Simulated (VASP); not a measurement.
# SrGaGe (Amm2) in VASP: single point with PBEsol

Aim: the single point of SrGaGe with PBEsol.

Program: VASP 6.6.1. These are calculated values, not measurements. Logs are shortened: lines on timing, memory, paths and dates and some standing lists are left out, and cuts for length are marked.

**1. The cell of the first run**

The structure is orthorhombic, space group Amm2 (No. 38). Conventional cell: a = 4.712 Å, b = 4.269 Å, c = 7.395 Å, α = 90.00°, β = 90.00°, γ = 90.00°. Within 4.3 Å of Sr (site symmetry mm2) lie 6 Ga at 3.28 to 3.74 Å and 6 Ge at 3.28 to 3.74 Å and 6 Sr at 4.27 Å. Within 2.1 Å of Ga (site symmetry mm2) lie 1 Ge at 1.58 Å. Within 2.1 Å of Ge (site symmetry mm2) lie 1 Ga at 1.58 Å.

**2. Single point, PBEsol (shortest bond scaled by 0.64, source dft)**

INCAR reads:

```
PREC     = Accurate       # precision mode
ENCUT    = 520            # plane-wave cutoff, eV
EDIFF    = 1E-6           # SCF threshold, eV
ISMEAR   = -1             # smearing method
SIGMA    = 0.05           # smearing width, eV
LREAL    = False          # projectors in reciprocal space
LASPH    = True           # aspherical terms in the spheres
NELM     = 100            # most SCF steps
ALGO     = Normal         # electronic algorithm
ISIF     = 2              # what is computed and relaxed
LWAVE    = False          # write WAVECAR
LCHARG   = True           # write CHGCAR
GGA      = PS             # functional
LELF     = True           # ELF
LVHAR    = True         
NBANDS   = 26             # bands
```

KPOINTS reads:

```
Automatic mesh
0
Gamma
  8 8 7
```

POSCAR reads:

```
SrGaGe
1.0
    4.2694062071      0.0000000000      0.0000000000
   -2.1347031036      3.6974142344      0.0000000000
    0.0000000000      0.0000000000      4.7116895000
Sr Ga Ge
1 1 1
Direct
    0.0000000000      0.0000000000      0.0000000000
    0.2133333333      0.6066666667      0.5000000000
    0.7866666667      0.3933333333      0.5000000000
```

Potentials or basis: VASP PAW PBE potentials, release 64 (Sr_sv, Ga_d, Ge_d).

Launch:

```bash
$ cat potpaw_PBE.64/Sr_sv/POTCAR potpaw_PBE.64/Ga_d/POTCAR potpaw_PBE.64/Ge_d/POTCAR > POTCAR
$ mpirun -np 1 vasp_std > vasp.out
```

OUTCAR:

```text
PREC = Accurate
   ENCUT = 520
   EDIFF = 1E-6
   ISMEAR = -1
   LREAL = False
   LASPH = True
   NELM = 100
   ISIF = 2
   GGA = PS

 ion  position               nearest neighbor table
   1  0.000  0.000  0.000-   2 3.28   3 3.28   2 3.28   3 3.28   2 3.28   2 3.28   3 3.28   3 3.28
                             3 3.74   3 3.74   2 3.74   2 3.74
   2  0.213  0.607  0.500-   3 1.58   1 3.28   1 3.28   1 3.28   1 3.28   1 3.74   1 3.74
   3  0.787  0.393  0.500-   2 1.58   1 3.28   1 3.28   1 3.28   1 3.28   1 3.74   1 3.74

  LATTYP: Found a hexagonal cell.
 ALAT       =     4.2694062071
 C/A-ratio  =     1.1035936314

  Lattice vectors:

 A1 = (   4.2694062071,   0.0000000000,   0.0000000000)
 A2 = (  -2.1347031036,   3.6974142344,   0.0000000000)
 A3 = (   0.0000000000,   0.0000000000,   4.7116895000)

Analysis of symmetry for initial positions (statically):
=====================================================================
 Subroutine PRICEL returns:
 Original cell was already a primitive cell.

 Routine SETGRP: Setting up the symmetry group for a
 hexagonal supercell.

 Subroutine GETGRP returns: Found  4 space group operations
 (whereof  4 operations were pure point group operations)
 out of a pool of 24 trial point group operations.

The static configuration has the point symmetry C_2v.

Analysis of symmetry for dynamics (positions and initial velocities):
=====================================================================
 Subroutine PRICEL returns:
 Original cell was already a primitive cell.

 Routine SETGRP: Setting up the symmetry group for a
 hexagonal supercell.

 Subroutine GETGRP returns: Found  4 space group operations
 (whereof  4 operations were pure point group operations)
 out of a pool of 24 trial point group operations.

The dynamic configuration has the point symmetry C_2v.

 Subroutine INISYM returns: Found  4 space group operations
 (whereof  4 operations are pure point group operations),
 and found     1 'primitive' translations

----------------------------------------------------------------------------------------

                                     Primitive cell

  volume of cell :      74.3776

  direct lattice vectors                    reciprocal lattice vectors
     4.269406207  0.000000000  0.000000000     0.234224609  0.135229641  0.000000000
    -2.134703104  3.697414234  0.000000000     0.000000000  0.270459282  0.000000000
     0.000000000  0.000000000  4.711689500     0.000000000  0.000000000  0.212238094

  length of vectors
     4.269406207  4.269406207  4.711689500     0.270459282  0.270459282  0.212238094

  position of ions in fractional coordinates (direct lattice)
     0.000000000  0.000000000  0.000000000
     0.213333333  0.606666667  0.500000000
     0.786666667  0.393333333  0.500000000

  ion indices of the primitive-cell ions
   primitive index   ion index
                 1           1
                 2           2
                 3           3

----------------------------------------------------------------------------------------

 KPOINTS: Automatic mesh

Automatic generation of k-mesh.
 Grid dimensions read from file:
 generate k-points for:    8    8    7

 Generating k-lattice:

  Cartesian coordinates                     Fractional coordinates (reciprocal lattice)
     0.029278076  0.016903705  0.000000000     0.125000000  0.000000000  0.000000000
     0.000000000  0.033807410  0.000000000     0.000000000  0.125000000  0.000000000
     0.000000000  0.000000000  0.030319728     0.000000000  0.000000000  0.142857143

  Length of vectors
     0.033807410  0.033807410  0.030319728

  Shift w.r.t. Gamma in fractional coordinates (k-lattice)
     0.000000000  0.000000000  0.000000000

 Subroutine IBZKPT returns following result:
 ===========================================

 Found     84 irreducible k-points:

 Following reciprocal coordinates:
            Coordinates               Weight
  0.000000  0.000000  0.000000      1.000000
  0.125000 -0.000000  0.000000      2.000000
  0.000000  0.125000  0.000000      4.000000
  0.250000 -0.000000  0.000000      2.000000
  0.000000  0.250000  0.000000      4.000000
  0.375000 -0.000000  0.000000      2.000000
[... 16 lines left out ...]
  0.125000 -0.000000  0.142857      4.000000
  0.000000  0.125000  0.142857      8.000000
 [... further k-points ...]
   k-points           NKPTS =     84   k-points in BZ     NKDIM =     84   number of bands    NBANDS=     26
   number of dos      NEDOS =    301   number of ions     NIONS =      3
   total plane-waves  NPLWV =  36864
   dimension x,y,z NGX =    32 NGY =   32 NGZ =   36
   dimension x,y,z NGXF=    64 NGYF=   64 NGZF=   72
   ions per type =               1   1   1
   NGX,Y,Z   is equivalent  to a cutoff of  12.46, 12.46, 12.70 a.u.
   NGXF,Y,Z  is equivalent  to a cutoff of  24.92, 24.92, 25.40 a.u.
 SYSTEM =  unknown system
   PREC   = accura    normal or accurate (medium, high low for compatibility)
   ISTART =      0    job   : 0-new  1-cont  2-samecut
   ICHARG =      2    charge: 1-file 2-atom 10-const
   ISPIN  =      1    spin polarized calculation?
   LNONCOLLINEAR =      F non collinear calculations
   LSORBIT =      F    spin-orbit coupling
   LASPH  =      T    aspherical Exc in radial PAW
   ENCUT  =  520.0 eV  38.22 Ry    6.18 a.u.   7.94  7.94  8.76*2*pi/ulx,y,z
   NELM   =    100;   NELMIN=  2; NELMDL= -5     # of ELM steps
   EDIFF  = 0.1E-05   stopping-criterion for ELM
   LREAL  =      F    real-space projection
   EDIFFG = 0.1E-04   stopping-criterion for IOM
   NSW    =      0    number of steps for IOM
   IBRION =     -1    ionic relax: 0-MD 1-quasi-New 2-CG
   NFREE  =      0    steps in history (QN), initial steepest desc. (CG)
   ISIF   =      2    stress and relaxation
   ISYM   =      2    0-nonsym 1-usesym 2-fastsym
   POTIM  = 0.5000    time-step for ionic-motion
   TEBEG  =    0.0;   TEEND  =   0.0 temperature during run
   PSTRESS=    0.0 pullay stress
   NELECT =      37.0000    total number of electrons
   NUPDOWN=      -1.0000    fix difference up-down
   EMIN   =  10.00;   EMAX   =-10.00  energy-range for DOS
   EFERMI =   0.00;   METHOD = LEGACY
   ISMEAR =    -1;   SIGMA  =   0.05  broadening in eV -4-tet -1-fermi 0-gaus
   EFERMI_NEDOS =   21; number of points for ismear=-14 and -15
   IALGO  =     38    algorithm
   IMIX   =      4    mixing-type and parameters
     AMIX     =   0.40;   BMIX     =  1.00
     AMIX_MAG =   1.60;   BMIX_MAG =  1.00
  volume/ion in A,a.u.               =      24.79       167.31
  Fermi-wavevector in a.u.,A,eV,Ry     =   1.297163  2.451283 22.893607  1.682633
  Thomas-Fermi vector in A             =   2.428573
   LORBIT       =      0    0 simple, 1 ext, 2 COOP (PROOUT), +10 PAW based schemes
   GGA     = PS    functional components
   LHFCALC =     F    Hartree Fock is set to
   AEXX    =    0.0000 exact exchange contribution
   IVDW    =     0    specifies the selected vdW correction
   LEPSILON=     F    determine dielectric tensor
   LRPA    =     F    only Hartree local field effects (RPA)
 non-spin polarized calculation
  energy-cutoff  :      520.00
  volume of cell :       74.38
 maximum number of plane-waves:      2022
   NGX = 15   NGY = 15   NGZ = 17

 number of electron      37.0000000 magnetization

 Free energy of the ion-electron system (eV)
  ---------------------------------------------------
  ext. energy  EPLUGINS =         0.00000000
  ---------------------------------------------------
  free energy    TOTEN  =        -2.09409289 eV

  energy without entropy =       -2.08143536  energy(sigma->0) =       -2.08776413

 E-fermi :   4.3036     XC(G=0):  -9.8416

 val. band max:        4.2974713049   @ k =   0.5000  -0.0000   0.1429
 cond. band min:       4.3088319206   @ k =  -0.1250   0.3750   0.0000
 fundamental gap:      0.0113606158
 Fermi energy:         4.3036375211

 k-point     1 :       0.0000    0.0000    0.0000
  band No.  band energies     occupation
      1     -31.3025      2.00000
      2     -21.9920      2.00000
      3     -21.3684      2.00000
      4     -21.3555      2.00000
      5     -20.7470      2.00000
      6     -20.7417      2.00000
[... 18 lines left out ...]
     25       8.6245      0.00000
     26       9.8316      0.00000

 k-point     2 :       0.1250   -0.0000    0.0000
  band No.  band energies     occupation
      1     -31.3010      2.00000
      2     -21.9919      2.00000
      3     -21.3683      2.00000
      4     -21.3567      2.00000
      5     -20.7472      2.00000
      6     -20.7416      2.00000
[... 18 lines left out ...]
     25       8.2219      0.00000
     26      10.1901      0.00000

 k-point     3 :       0.0000    0.1250    0.0000
  band No.  band energies     occupation
      1     -31.3009      2.00000
      2     -21.9919      2.00000
      3     -21.3683      2.00000
      4     -21.3562      2.00000
      5     -20.7473      2.00000
      6     -20.7413      2.00000
[... 18 lines left out ...]
     25       8.8013      0.00000
     26       9.2766      0.00000

 k-point     4 :       0.2500   -0.0000    0.0000
  band No.  band energies     occupation
      1     -31.2973      2.00000
      2     -21.9918      2.00000
      3     -21.3680      2.00000
      4     -21.3596      2.00000
      5     -20.7475      2.00000
      6     -20.7415      2.00000
[... 18 lines left out ...]
     25       7.9199      0.00000
     26      11.1165      0.00000

 k-point     5 :       0.0000    0.2500    0.0000
  band No.  band energies     occupation
      1     -31.2970      2.00000
      2     -21.9918      2.00000
      3     -21.3681      2.00000
      4     -21.3579      2.00000
      5     -20.7481      2.00000
      6     -20.7406      2.00000
[... 18 lines left out ...]
     25       9.0429      0.00000
     26       9.7825      0.00000

 k-point     6 :       0.3750   -0.0000    0.0000
  band No.  band energies     occupation
      1     -31.2936      2.00000
      2     -21.9917      2.00000
      3     -21.3678      2.00000
      4     -21.3626      2.00000
      5     -20.7477      2.00000
      6     -20.7413      2.00000
[... 427 lines left out ...]
 k-point    21 :      -0.2500   -0.3750    0.0000
  band No.  band energies     occupation
      1     -31.2905      2.00000
      2     -21.9916      2.00000
      3     -21.3677      2.00000
      4     -21.3617      2.00000
      5     -20.7490      2.00000
      6     -20.7398      2.00000
[... 18 lines left out ...]
     25      10.1131      0.00000
     26      11.0180      0.00000

 k-point    22 :       0.0000    0.0000    0.1429
  band No.  band energies     occupation
      1     -31.3021      2.00000
      2     -21.9919      2.00000
      3     -21.3684      2.00000
      4     -21.3554      2.00000
      5     -20.7472      2.00000
      6     -20.7415      2.00000
[... 18 lines left out ...]
     25       8.8145      0.00000
     26       9.3344      0.00000

 k-point    23 :       0.1250   -0.0000    0.1429
  band No.  band energies     occupation
      1     -31.3006      2.00000
      2     -21.9919      2.00000
      3     -21.3683      2.00000
      4     -21.3567      2.00000
      5     -20.7473      2.00000
      6     -20.7415      2.00000
[... 18 lines left out ...]
     25       8.7121      0.00000
     26       9.7113      0.00000

 k-point    24 :       0.0000    0.1250    0.1429
  band No.  band energies     occupation
      1     -31.3005      2.00000
      2     -21.9919      2.00000
      3     -21.3683      2.00000
      4     -21.3562      2.00000
      5     -20.7474      2.00000
      6     -20.7412      2.00000
[... 18 lines left out ...]
     25       8.9492      0.00000
     26       9.6126      0.00000

 [... further k-points ...]
[... 5 lines left out ...]
  --------------------------------------------------------------------------------------
  -------------------------------------------------------------------------------------
  Total       41.9949936     14.2595832     -1.3442422     24.0195700      0.0000000      0.0000000
  in kB      904.6193075    307.1674305    -28.9564860    517.4085030      0.0000000      0.0000000
  external PRESSURE =     394.2767507 kB  Pullay stress =       0.0000000 kB

 VOLUME and BASIS-vectors are now :
 -----------------------------------------------------------------------------
  energy-cutoff  :      520.00
  volume of cell :       74.38
      direct lattice vectors                 reciprocal lattice vectors
     4.269406207  0.000000000  0.000000000     0.234224609  0.135229641  0.000000000
    -2.134703104  3.697414234  0.000000000     0.000000000  0.270459282  0.000000000
     0.000000000  0.000000000  4.711689500     0.000000000  0.000000000  0.212238094

 POSITION                                       TOTAL-FORCE (eV/Angst)
 -----------------------------------------------------------------------------------
      0.00000      0.00000      0.00000        -0.012253     -0.007074      0.000000
     -0.38425      2.24310      2.35584        31.860277     18.394540      0.000000
      2.51895      1.45432      2.35584       -31.848024    -18.387465      0.000000
 -----------------------------------------------------------------------------------
    total drift:                               -0.002609     -0.001530      0.000000

  FREE ENERGIE OF THE ION-ELECTRON SYSTEM (eV)
  ---------------------------------------------------
  free  energy   TOTEN  =        -2.0940928855 eV

  energy  without entropy=       -2.0814353649  energy(sigma->0) =       -2.08776413
```

Run time: 77 s. Hardware: 1 thread of AMD EPYC 9R45 (Zen 5), shared host; peak memory 0.28 GiB.

Results:

| Item | Value |
| --- | --- |
| Free energy | -2.0941 eV |
| Pressure | 39.4 GPa |
| Largest force | 36.789 eV/Å |
| Band gap on the k mesh | zero (an odd number of electrons rules out a gap without spin polarisation) |

Forces on the atoms (eV/Å):
```
Sr   -0.012  -0.007   0.000
Ga   31.860  18.395   0.000
Ge  -31.848 -18.387   0.000
```

Caveat: the cell differs from its parent crystal (shortest bond scaled by 0.64, source dft); atoms lie so close that the PAW spheres overlap strongly, which falsifies energies and pressures; the cell stands under pressure; the PAW data sets were made with another functional, which shifts forces and pressure a little.
